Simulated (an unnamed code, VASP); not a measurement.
## TaS2 in two plane-wave programs

One calculation is typed for both programs; each brings its own data sets and cutoff. How far apart do they land? The cell is taken from a series of VASP runs on this material, whose earlier steps may have relaxed, scaled or displaced it; both programs get it as it stands.

Program: the unnamed code. Level of theory: plane waves, with VASP 6.6.1 beside it; zone-centre phonons at PBEsol. Results are calculated unless marked as measured.

## (1) Starting point

It takes space group P6_3/mmc (No. 194, hexagonal). The conventional cell has a = 3.296 Å, b = 3.296 Å, c = 12.255 Å, α = 90.00°, β = 90.00°, γ = 120.00°. Nearest to Ta lie 6 S at 2.46 Å. S has 3 Ta at 2.46 Å nearest. Farther neighbours and most contacts between anions are not listed.

## (2) the unnamed code: zone-centre phonons, PBEsol

The unnamed code runs on its default PAW (the set named soft_2) files.

Second derivatives magnify differences that forces hide, and they need a tight electronic threshold.

Contents of input.yaml:

```yaml
crystal:
  lattice:
    - [3.2957885858, 0.0, 0.0]
    - [-1.6478942929, 2.8542366408, 0.0]
    - [0.0, 0.0, 12.2546584145]
  atoms:
    - { symbol: Ta, position: [0.0, 0.0, 0.25] }
    - { symbol: Ta, position: [0.0, 0.0, 0.75] }
    - { symbol: S, position: [0.3333333333, 0.6666666667, 0.1228084195] }
    - { symbol: S, position: [0.6666666667, 0.3333333333, 0.6228084195] }
    - { symbol: S, position: [0.3333333333, 0.6666666667, 0.3771915805] }
    - { symbol: S, position: [0.6666666667, 0.3333333333, 0.8771915805] }
hamiltonian:
  xc: pbesol
  pseudopotentials: { kind: paw }
kpoints:
  mp_grid: { grid: [11, 11, 3] }
scf:
  occupations: { method: methfessel_paxton, width: 0.2 }
phonons:
  method: dfpt
  qpoints: [[0, 0, 0]]
```

Command:

```
dft run input.yaml --threads 4 --pin off --max-ram 9216MiB --backend cpu --events-out ev --progress --plain --runs-dir out
```

Numbers of over 12 decimals in the logs are rounded to 6 here.

Log:

```text
Engine: dft, aarch64-unknown-linux-gnu
Pseudopotentials: kind: paw
Pseudopotential: Ta, paw, valence charge 13, recommended cutoff 420 eV (normal), Ta.paw
Pseudopotential: S, paw, valence charge 6, recommended cutoff 420 eV (normal), S.paw
Functional definition: PBEsol
  exchange = pbesol_x
  correlation = pbesol_c
Crystal: 6 atoms, lattice volume = 115.279 Å³
Basis set: ecut = 420 eV, 2321 PW (Γ), exchange–correlation on 48×48×180 points (8 copies of the dense FFT grid, shifted against one another)
Bands: 31, of which v1, the nominal top of the filled ones, is band 25 counted from 1 (24 counted from 0)
Symmetry: 24 space group operations
k-points: 102 of 363 (irreducible under 2 space group operations, time reversal used)
Non-local potential: Ta, projectors of the file, l = 0: 3, l = 1: 2, l = 2: 2, l = 3: 1
Non-local potential: S, projectors of the file, l = 0: 2, l = 1: 2, l = 2: 2
PAW form: soft (Blöchl's): semilocal exchange-correlation on the pseudo side does not see the compensation charge
PAW frozen core: Ta, regenerated for the run's functional, and the local potential with it (the file was generated under x = pbe(κ = 0.804, μ = 0.219515), c = pbe(β = 0.066725))
PAW frozen core: S, regenerated for the run's functional, and the local potential with it (the file was generated under x = pbe(κ = 0.804, μ = 0.219515), c = pbe(β = 0.066725))
PAW one-centre angular grid: Ta, 590 points (default); XC on 64 Gauss nodes
PAW one-centre angular grid: S, 110 points (default); XC on 64 Gauss nodes
Initial density: superposition of atomic densities (neutral atoms: chi_scale 0, normalization atom), corrected by the library's trained network
Initial wavefunctions: pseudopotential atomic-orbital guess
Functional: x = pbesol(κ = 0.804, μ = 0.123457), c = pbesol(β = 0.046)
SCF iter   1: F=—  HF=-23159.295125 eV  |F-HF|=—  |Δ(HF+E_count)|=         —  Δρ=6.36e-3  dr2=7.78e-2  ethr=1.77e-3  ⟨swp⟩=5.2  Hψ=14017  notcnv=0
preconditioner: auto → LDOS  [metal: Δε(μ)=0.007 eV  Ē_g=8.214 eV  σ=0.200 eV  W_gap=0.03  n_scr=26 (ndim 8)  ℏωp=20.2 eV  f_vac=0.012  D(μ)=4.71/eV (n_scr^D=52)  β→1.0]
SCF iter   2: F=—  HF=-23159.288441 eV  |F-HF|=—  |Δ(HF+E_count)|=   6.68e-3  S|Δr|=    0.00e0  Δρ=1.99e-3  dr2=2.37e-3  ethr=1.56e-4  ⟨swp⟩=2.4  Hψ=5315  notcnv=0
SCF iter   3: F=—  HF=-23159.288366 eV  |F-HF|=—  |Δ(HF+E_count)|=   7.49e-5  S|Δr|=    0.00e0  Δρ=6.74e-4  dr2=1.27e-3  ethr=4.75e-6  ⟨swp⟩=2.0  Hψ=4798  notcnv=0
SCF iter   4: F=—  HF=-23159.288130 eV  |F-HF|=—  |Δ(HF+E_count)|=   2.36e-4  S|Δr|=    0.00e0  Δρ=1.26e-4  dr2=1.66e-5  ethr=2.53e-6  ⟨swp⟩=2.0  Hψ=4127  notcnv=0
SCF iter   5: F=—  HF=-23159.288130 eV  |F-HF|=—  |Δ(HF+E_count)|=   8.14e-7  S|Δr|=    0.00e0  Δρ=3.28e-5  dr2=1.03e-6  ethr=3.31e-8  ⟨swp⟩=2.1  Hψ=4808  notcnv=0
SCF iter   6: F=—  HF=-23159.288132 eV  |F-HF|=—  |Δ(HF+E_count)|=   1.48e-6  S|Δr|=    0.00e0  Δρ=1.03e-5  dr2=1.57e-7  ethr=2.06e-9  ⟨swp⟩=2.0  Hψ=4764  notcnv=0
SCF iter   7: F=—  HF=-23159.288132 eV  |F-HF|=—  |Δ(HF+E_count)|=   2.48e-8  S|Δr|=    0.00e0  Δρ=3.55e-6  dr2=1.87e-8  ethr=3.14e-10  ⟨swp⟩=2.0  Hψ=4806  notcnv=0
SCF iter   8: F=—  HF=-23159.288132 eV  |F-HF|=—  |Δ(HF+E_count)|=   3.66e-9  S|Δr|=    0.00e0  Δρ=9.22e-7  dr2=5.40e-10  ethr=3.75e-11  ⟨swp⟩=2.0  Hψ=4433  notcnv=0
SCF iter   9: F=—  HF=-23159.288132 eV  |F-HF|=—  |Δ(HF+E_count)|=  2.18e-10  S|Δr|=    0.00e0  Δρ=1.57e-7  dr2=2.70e-11  ethr=1.08e-12  ⟨swp⟩=2.6  Hψ=4764  notcnv=0
SCF iter  10: F=-23159.288132 eV  HF=-23159.288132 eV  |F-HF|=7.28e-12  |Δ(HF+E_count)|=  7.28e-12  S|Δr|=    0.00e0  Δρ=2.18e-8  dr2=2.89e-13  ethr=1.00e-12  ⟨swp⟩=11.3  Hψ=16491  notcnv=0
SCF 1 converged in 10 iterations: F = -23159.288132 eV  dr2 = 2.89e-13
  greatest PAW one-centre occupation: 1.000 electrons in one spin orbital (limit 2), on the Ta atom at site 1 (counted from 0), in its partial waves of l = 0
DFPT response loops at Γ: preconditioner auto → Kerker (q_TF=auto, 2.374 Å⁻¹) (partly filled bands, converged f_vac=0.011); β = 1.00, the filter's whole step (`scf.mixing.beta` (0.50) is not read by the response loops under this deck's `scf.mixing.preconditioner`; to damp them name `kerker` or `kerker_dos`, under which they read `scf.mixing.beta`, and type it under 1.00, their step now; both keys bind the ground state too); Broyden in place of MSR1
SCF converged after 10 iterations
Stability not checked: this state was not tested for a lower state beside it, because cold or Methfessel-Paxton smearing, or corrected tetrahedra, fill the levels in a way that the test cannot read (fill_not_monotonic; see scf.lower_state_search)
Free energy (F): -23159.288132 eV
Harris-Foulkes:  -23159.288132 eV  (|F-HF|=7.28e-12)
Internal energy: -23159.284466 eV  (E = F + TS)
E sigma→0 (E₀):  -23159.287215 eV
Entropy (-TS):   -0.003666 eV (-0.611 meV/atom)
Fermi energy:    9.588296 eV
--- Per-component energies (eV) ---
  E_band       = -380.980909
  E_kinetic    = 1161.744833
  E_local      = -2920.532371  (includes V_loc(G=0)·N_el)
  E_nonlocal   = 148.722360
  E_hartree    = 1119.572660
  E_xc         = -819.999961
  E_vxc        = -759.080791  (∫ρ·V_xc dr)
  E_paw        = -18882.060204  (= ΣΔE_a)
  E_vpaw       = -250.980574  (= ΣTr[D̂ρ^β])
  E_aug_tail   = 0.000314  (compensation charges beyond the density's cutoff)
  E_ewald      = -2967.407186
  E_core_change = 0.675090  (= ΣΔE_core)
  E_smearing   = -0.003666  (= −TS)
  E_closure    = -0.000000  (closes the sum)
  Σ components = -23159.288132   (vs F -23159.288132, Δ=0.00e0)
--- Band table (eV; the first three rows and the last of 102) ---
  k-point 0: bands = [... 21 lower, 8.3452, 8.3452, 9.2737, 10.1423, 11.2460, 12.8343, 12.8343, 12.9749, ... 2 higher]
  k-point 1: bands = [... 21 lower, 8.3381, 8.3381, 8.5267, 10.6521, 11.1028, 12.8523, 12.8523, 12.9101, ... 2 higher]
  k-point 2: bands = [... 21 lower, 8.1638, 8.3074, 9.3226, 10.1086, 10.9159, 12.7282, 12.8457, 12.8607, ... 2 higher]
  k-point 101: bands = [... 21 lower, 7.1460, 8.0629, 8.3741, 9.4890, 9.5676, 12.5675, 12.9581, 13.5348, ... 2 higher]
--- Phonons (Γ-DFPT): 4 representative perturbations + reference, on 102 of 363 k-points (Σ response iterations 13) ---
  k mesh reduced under 2 symmetry operations, with k and −k counted as one. Each operation leaves every solved perturbation unchanged. A smaller set is not used because it would not reduce the number of displacements times k-points to solve
  ASR residual: 4.205e-5 → 0.000e0 eV/Å²; symmetrization residual: 3.562e-6 eV/Å²
  ASR residual per site (eV/Å²): 1.25e-6 1.25e-6 4.21e-5 4.21e-5 4.21e-5 4.21e-5
  Γ frequencies (cm⁻¹): 0.00 0.00 0.00 19.62 19.62 27.14 224.39 224.39 227.08 227.08 286.01 286.01 289.40 289.40 350.89 375.97 386.57 391.05
  non-analytic LO–TO correction: not included (Born effective charges unavailable; polar crystals: no LO–TO splitting at Γ)
--- Phonons (arbitrary-q DFPT): 1 explicit q-point ---
  q = [0, 0, 0] (of the zone-centre solve; hermiticity 2.80e-7, symmetrization 1.10e-7): -0.00 -0.00 0.00 19.62 19.62 27.14 224.39 224.39 227.08 227.08 286.01 286.01 289.40 289.40 350.89 375.97 386.57 391.05
  sum rule: each row above includes the acoustic sum rule's correction from the zone centre's row sums; it moved no ω² by more than (0.60 cm⁻¹)²
```

The job ended after 50 s (4 threads of Arm Neoverse V1, shared host; peak memory 1.4 GiB; 3.1 min of CPU time).

Reading the cycles: dr2 is the Hartree energy of the density residual (eV), the measure of convergence; HF is the Harris–Foulkes estimate of the energy, which meets the free energy F at convergence.

## (3) VASP: zone-centre phonons, PBEsol

The same cell, functional, mesh and smearing now go to VASP, with its own data sets and cutoff.

Lines of VASP's logs that name or quote its potential files are left out.

Contents of INCAR:

```
SYSTEM = TaS2
PREC = Accurate
ENCUT = 400
EDIFF = 1E-08
NELM = 100
ISMEAR = 1
SIGMA = 0.2
LREAL = .FALSE.
ALGO = Normal
GGA = PS
NBANDS = 29
LASPH = .TRUE.
LORBIT = 11
LWAVE = .FALSE.
LCHARG = .FALSE.
KPAR = 4
IBRION = 8
ISIF = 2
```

Contents of POSCAR:

```
TaS2
1.0
    3.2957885858      0.0000000000      0.0000000000
   -1.6478942929      2.8542366408      0.0000000000
    0.0000000000      0.0000000000     12.2546584145
Ta S
2 4
Direct
    0.0000000000      0.0000000000      0.2500000000
    0.0000000000      0.0000000000      0.7500000000
    0.3333333333      0.6666666667      0.1228084195
    0.6666666667      0.3333333333      0.6228084195
    0.3333333333      0.6666666667      0.3771915805
    0.6666666667      0.3333333333      0.8771915805
```

Contents of KPOINTS:

```
Automatic mesh
0
Gamma
11 11 3
0 0 0
```

Potentials, in the order of the species: Ta_pv and S (PBE family, release 64).

Command:

```
mpirun -np 4 vasp_std
```

Log:

```text
[banner, memory and clock lines left out]
running    4 mpi-ranks, on    1 nodes
 distrk:  each k-point on    1 cores,    4 groups
 distr:  one band on    1 cores,    1 groups

 POSCAR found type information on POSCAR TaS
 POSCAR found :  2 types and       6 ions
|                                                                             |
|               ----> ADVICE to this user running VASP <----                  |
|                                                                             |
|     You enforced a specific xc type in the INCAR file but a different       |
|     [... a line on the potential file left out ...]
|     I HOPE YOU KNOW WHAT YOU ARE DOING!                                     |
|                                                                             |

 LDA part: xc-table for (Slater+PW92), standard interpolation
 POSCAR, INCAR and KPOINTS ok, starting setup
 FFT: planning ... GRIDC
 FFT: planning ... GRID_SOFT
 FFT: planning ... GRID
 WAVECAR not read
 entering main loop
       N       E                     dE             d eps       ncg     rms          rms(c)
DAV:   1     0.306324184041E+03    0.30632E+03   -0.20696E+04  1960   0.122E+03
DAV:   2    -0.337180515839E+02   -0.34004E+03   -0.33029E+03  2296   0.323E+02
DAV:   3    -0.516880369653E+02   -0.17970E+02   -0.17706E+02  2311   0.705E+01
DAV:   4    -0.520933543609E+02   -0.40532E+00   -0.40399E+00  2408   0.110E+01
DAV:   5    -0.521011029642E+02   -0.77486E-02   -0.77429E-02  2295   0.158E+00    0.286E+01
DAV:   6    -0.495626281482E+02    0.25385E+01   -0.10141E+01  2181   0.169E+01    0.149E+01
DAV:   7    -0.493274857856E+02    0.23514E+00   -0.19793E+00  2290   0.663E+00    0.415E+00
DAV:   8    -0.492942282765E+02    0.33258E-01   -0.29923E-01  2284   0.304E+00    0.141E+00
DAV:   9    -0.492913884337E+02    0.28398E-02   -0.25732E-02  2400   0.788E-01    0.784E-01
DAV:  10    -0.492893968917E+02    0.19915E-02   -0.21045E-02  2358   0.781E-01    0.204E-01
DAV:  11    -0.492891371462E+02    0.25975E-03   -0.38675E-03  2289   0.324E-01    0.728E-02
DAV:  12    -0.492891217221E+02    0.15424E-04   -0.23189E-04  2254   0.980E-02    0.225E-02
DAV:  13    -0.492891346875E+02   -0.12965E-04   -0.22040E-05  2345   0.269E-02    0.210E-02
DAV:  14    -0.492891360343E+02   -0.13468E-05   -0.30524E-06  2233   0.821E-03    0.630E-03
DAV:  15    -0.492891362273E+02   -0.19298E-06   -0.37013E-07  2177   0.315E-03    0.103E-03
DAV:  16    -0.492891362335E+02   -0.62068E-08   -0.88647E-08  2190   0.154E-03
   1 F= -.49289136E+02 E0= -.49287831E+02  d E =-.391578E-02
 Linear response reoptimize wavefunctions to high precision
DAV:   1    -0.492891362275E+02    0.60222E-08   -0.94604E-09  2142   0.451E-04
DAV:   2    -0.492891362275E+02    0.25011E-10   -0.22130E-10  1408   0.863E-05
 Linear response DOF=           4
 Linear response progress:
  Degree of freedom:   1/  4
       N       E                     dE             d eps       ncg     rms          rms(c)
RMM:   1    -0.145755704166E+00   -0.14576E+00    0.11601E+01  7283   0.220E+01
RMM:   3    -0.173658900513E+00    0.34116E-03   -0.40722E-03 13174   0.277E-01    0.869E-02
RMM:   4    -0.172907409351E+00    0.75149E-03   -0.66152E-04 14182   0.118E-01    0.268E-02
RMM:   5    -0.172764589439E+00    0.14282E-03   -0.18686E-04 14856   0.328E-02    0.894E-03
RMM:   6    -0.172721048380E+00    0.43541E-04    0.35647E-07 14758   0.135E-02    0.544E-03
RMM:   7    -0.172722238078E+00   -0.11897E-05   -0.32127E-05 15014   0.606E-03    0.177E-03
RMM:   8    -0.172721307359E+00    0.93072E-06    0.16139E-06 15214   0.340E-03    0.609E-04
RMM:   9    -0.172721005820E+00    0.30154E-06   -0.13372E-05 15591   0.190E-03    0.188E-04
RMM:  10    -0.172720776234E+00    0.22959E-06   -0.49471E-06 16573   0.133E-03    0.873E-05
RMM:  11    -0.172721478039E+00   -0.70181E-06   -0.84523E-06 16293   0.102E-03    0.502E-05
RMM:  12    -0.172721380326E+00    0.97714E-07   -0.18279E-06 16454   0.870E-04    0.171E-05
RMM:  13    -0.172721541064E+00   -0.16074E-06   -0.31718E-06 17010   0.752E-04    0.112E-05
RMM:  14    -0.172721554532E+00   -0.13468E-07   -0.14956E-06 17227   0.689E-04    0.560E-06
RMM:  15    -0.172721740260E+00   -0.18573E-06   -0.30659E-06 17625   0.642E-04    0.544E-06
RMM:  16    -0.172721666796E+00    0.73464E-07   -0.17229E-06 17745   0.614E-04    0.280E-06
RMM:  17    -0.172721714986E+00   -0.48190E-07   -0.17789E-06 17904   0.594E-04    0.323E-06
RMM:  18    -0.172721655252E+00    0.59734E-07   -0.15346E-06 18021   0.581E-04    0.440E-06
RMM:  19    -0.172721681662E+00   -0.26411E-07   -0.16449E-06 18339   0.571E-04    0.367E-06
RMM:  20    -0.172721740147E+00   -0.58485E-07   -0.20562E-06 18410   0.565E-04    0.301E-06
RMM:  21    -0.172721698070E+00    0.42078E-07   -0.16140E-06 18623   0.560E-04    0.354E-06
RMM:  22    -0.172721778992E+00   -0.80923E-07   -0.23389E-06 18649   0.558E-04    0.349E-06
 first order change of Fermi-energy  -0.13984E-03
 force on displaced ion       1 direction 1 : -14.492   0.002   0.000
 Linear response progress:
  Degree of freedom:   2/  4
       N       E                     dE             d eps       ncg     rms          rms(c)
RMM:   1    -0.211380095693E+00   -0.21138E+00    0.11999E+01  2698   0.222E+01
RMM:   2    -0.240938102482E+00   -0.29558E-01   -0.49045E-02  3671   0.134E+00    0.184E-01
RMM:   3    -0.240636171908E+00    0.30193E-03   -0.85940E-03  4400   0.355E-01    0.965E-02
RMM:   4    -0.240147484146E+00    0.48869E-03   -0.75051E-04  4729   0.133E-01    0.801E-02
RMM:   5    -0.239907382228E+00    0.24010E-03   -0.17509E-04  4794   0.469E-02    0.557E-02
RMM:   6    -0.239466827254E+00    0.44055E-03   -0.81788E-05  4474   0.407E-02    0.244E-02
RMM:   7    -0.239381044697E+00    0.85783E-04   -0.81247E-06  5137   0.141E-02    0.872E-03
RMM:   8    -0.239394567177E+00   -0.13522E-04   -0.48181E-06  4488   0.956E-03    0.194E-03
RMM:   9    -0.239400425454E+00   -0.58583E-05   -0.12999E-06  5072   0.273E-03    0.123E-03
RMM:  10    -0.239401801160E+00   -0.13757E-05    0.18684E-07  5368   0.133E-03    0.660E-04
RMM:  11    -0.239401759377E+00    0.41783E-07   -0.20194E-07  5312   0.105E-03    0.567E-05
RMM:  12    -0.239401680529E+00    0.78848E-07    0.46570E-07  5568   0.821E-04    0.330E-05
RMM:  13    -0.239401557446E+00    0.12308E-06    0.49894E-07  5760   0.748E-04    0.294E-05
RMM:  14    -0.239401555558E+00    0.18885E-08    0.39409E-07  5908   0.718E-04    0.140E-05
[...]
RMM:  20    -0.239401477493E+00    0.21790E-07    0.12495E-06  6317   0.682E-04    0.115E-06
RMM:  21    -0.239401460965E+00    0.16528E-07    0.14348E-06  6362   0.681E-04    0.143E-06
RMM:  22    -0.239401446391E+00    0.14574E-07    0.16337E-06  6415   0.681E-04    0.143E-06
RMM:  23    -0.239401441765E+00    0.46257E-08    0.17041E-06  6436   0.681E-04    0.187E-06
RMM:  24    -0.239401437212E+00    0.45529E-08    0.16774E-06  6485   0.681E-04    0.180E-06
RMM:  25    -0.239401417599E+00    0.19614E-07    0.22017E-06  6502   0.680E-04    0.207E-06
RMM:  26    -0.239401405336E+00    0.12263E-07    0.20903E-06  6553   0.680E-04    0.222E-06
RMM:  27    -0.239401394117E+00    0.11219E-07    0.24475E-06  6563   0.680E-04    0.198E-06
 first order change of Fermi-energy   0.24283E-03
 force on displaced ion       1 direction 3 :  -0.000  -0.000 -22.648
 Linear response progress:
  Degree of freedom:   3/  4
       N       E                     dE             d eps       ncg     rms          rms(c)
RMM:   1    -0.961890698670E-01   -0.96189E-01    0.16331E-02 24993   0.164E+00
RMM:   2    -0.961762498989E-01    0.12820E-04   -0.37095E-03 16780   0.300E-01    0.117E-01
RMM:   3    -0.965283531267E-01   -0.35210E-03   -0.60986E-04 19731   0.862E-02    0.644E-02
RMM:   4    -0.969724097873E-01   -0.44406E-03   -0.18430E-04 17899   0.535E-02    0.145E-02
RMM:   5    -0.969214479856E-01    0.50962E-04   -0.19054E-05 18964   0.160E-02    0.756E-03
RMM:   6    -0.969109864598E-01    0.10462E-04   -0.17441E-06 20825   0.624E-03    0.719E-03
RMM:   7    -0.969037643171E-01    0.72221E-05   -0.98667E-07 20410   0.357E-03    0.169E-03
RMM:   8    -0.969172378226E-01   -0.13474E-04   -0.25515E-06 19651   0.187E-03    0.601E-04
RMM:   9    -0.969173954894E-01   -0.15767E-06    0.36478E-06 21674   0.733E-04    0.281E-04
RMM:  10    -0.969161579719E-01    0.12375E-05    0.19758E-07 22007   0.499E-04    0.764E-05
RMM:  11    -0.969161288845E-01    0.29087E-07   -0.70027E-07 24427   0.428E-04    0.391E-05
RMM:  12    -0.969160995700E-01    0.29315E-07    0.40882E-09 24687   0.410E-04    0.145E-05
RMM:  13    -0.969161222362E-01   -0.22666E-07    0.56549E-09 24718   0.408E-04    0.575E-06
RMM:  14    -0.969161288440E-01   -0.66078E-08    0.75606E-08 25173   0.406E-04    0.329E-06
 first order change of Fermi-energy   0.57700E-05
 force on displaced ion       3 direction 1 :  -6.666   0.009  -0.001
 Linear response progress:
  Degree of freedom:   4/  4
       N       E                     dE             d eps       ncg     rms          rms(c)
RMM:   1    -0.148103709704E+00   -0.14810E+00    0.21795E-02  5704   0.175E+00
RMM:   2    -0.144596909041E+00    0.35068E-02   -0.47830E-03  3974   0.341E-01    0.293E-01
RMM:   3    -0.146555800470E+00   -0.19589E-02   -0.23652E-03  4538   0.173E-01    0.268E-01
RMM:   4    -0.144540785989E+00    0.20150E-02   -0.11939E-03  4421   0.111E-01    0.154E-01
RMM:   5    -0.144619403106E+00   -0.78617E-04   -0.12224E-04  4100   0.464E-02    0.398E-02
RMM:   6    -0.144656862627E+00   -0.37460E-04   -0.17220E-05  4599   0.178E-02    0.800E-03
RMM:   7    -0.144636024630E+00    0.20838E-04    0.22909E-06  4287   0.684E-03    0.266E-03
RMM:   8    -0.144634999766E+00    0.10249E-05   -0.24962E-07  4675   0.251E-03    0.123E-03
RMM:   9    -0.144638039947E+00   -0.30402E-05    0.20185E-06  4829   0.106E-03    0.236E-04
RMM:  10    -0.144638691323E+00   -0.65138E-06    0.36739E-06  5249   0.575E-04    0.118E-04
RMM:  11    -0.144638497810E+00    0.19351E-06    0.37360E-06  5383   0.456E-04    0.736E-05
RMM:  12    -0.144638545655E+00   -0.47846E-07    0.27324E-06  5527   0.438E-04    0.223E-05
RMM:  13    -0.144638526736E+00    0.18919E-07    0.30703E-06  5746   0.428E-04    0.666E-06
RMM:  14    -0.144638520059E+00    0.66779E-08    0.28469E-06  5747   0.426E-04    0.280E-06
RMM:  15    -0.144638527009E+00   -0.69503E-08    0.31663E-06  5878   0.425E-04    0.217E-06
RMM:  16    -0.144638522171E+00    0.48378E-08    0.30314E-06  5856   0.425E-04    0.995E-07
RMM:  17    -0.144638523670E+00   -0.14988E-08    0.31585E-06  5970   0.425E-04    0.291E-07
RMM:  18    -0.144638524657E+00   -0.98741E-09    0.31857E-06  5978   0.425E-04    0.209E-07
RMM:  19    -0.144638523848E+00    0.80891E-09    0.33430E-06  6069   0.425E-04    0.933E-08
 first order change of Fermi-energy  -0.18145E+00
 force on displaced ion       3 direction 3 :  -0.000  -0.000 -14.827
 Linear response finished
```

(Part 1 of 2 ends here.)

[Lines on the potential files, build, host, timing and source positions are cut from VASP's logs without a mark.]

[Logs are printed without paths, hosts, clocks, repeated set-up lines and the standing remarks that a program may print on its own settings, such as how far it seeks lower states.]

[Hosts, paths, dates, database ids (printed as entryN), source tags and the programs' standing remarks are cut or masked in the printed files.]
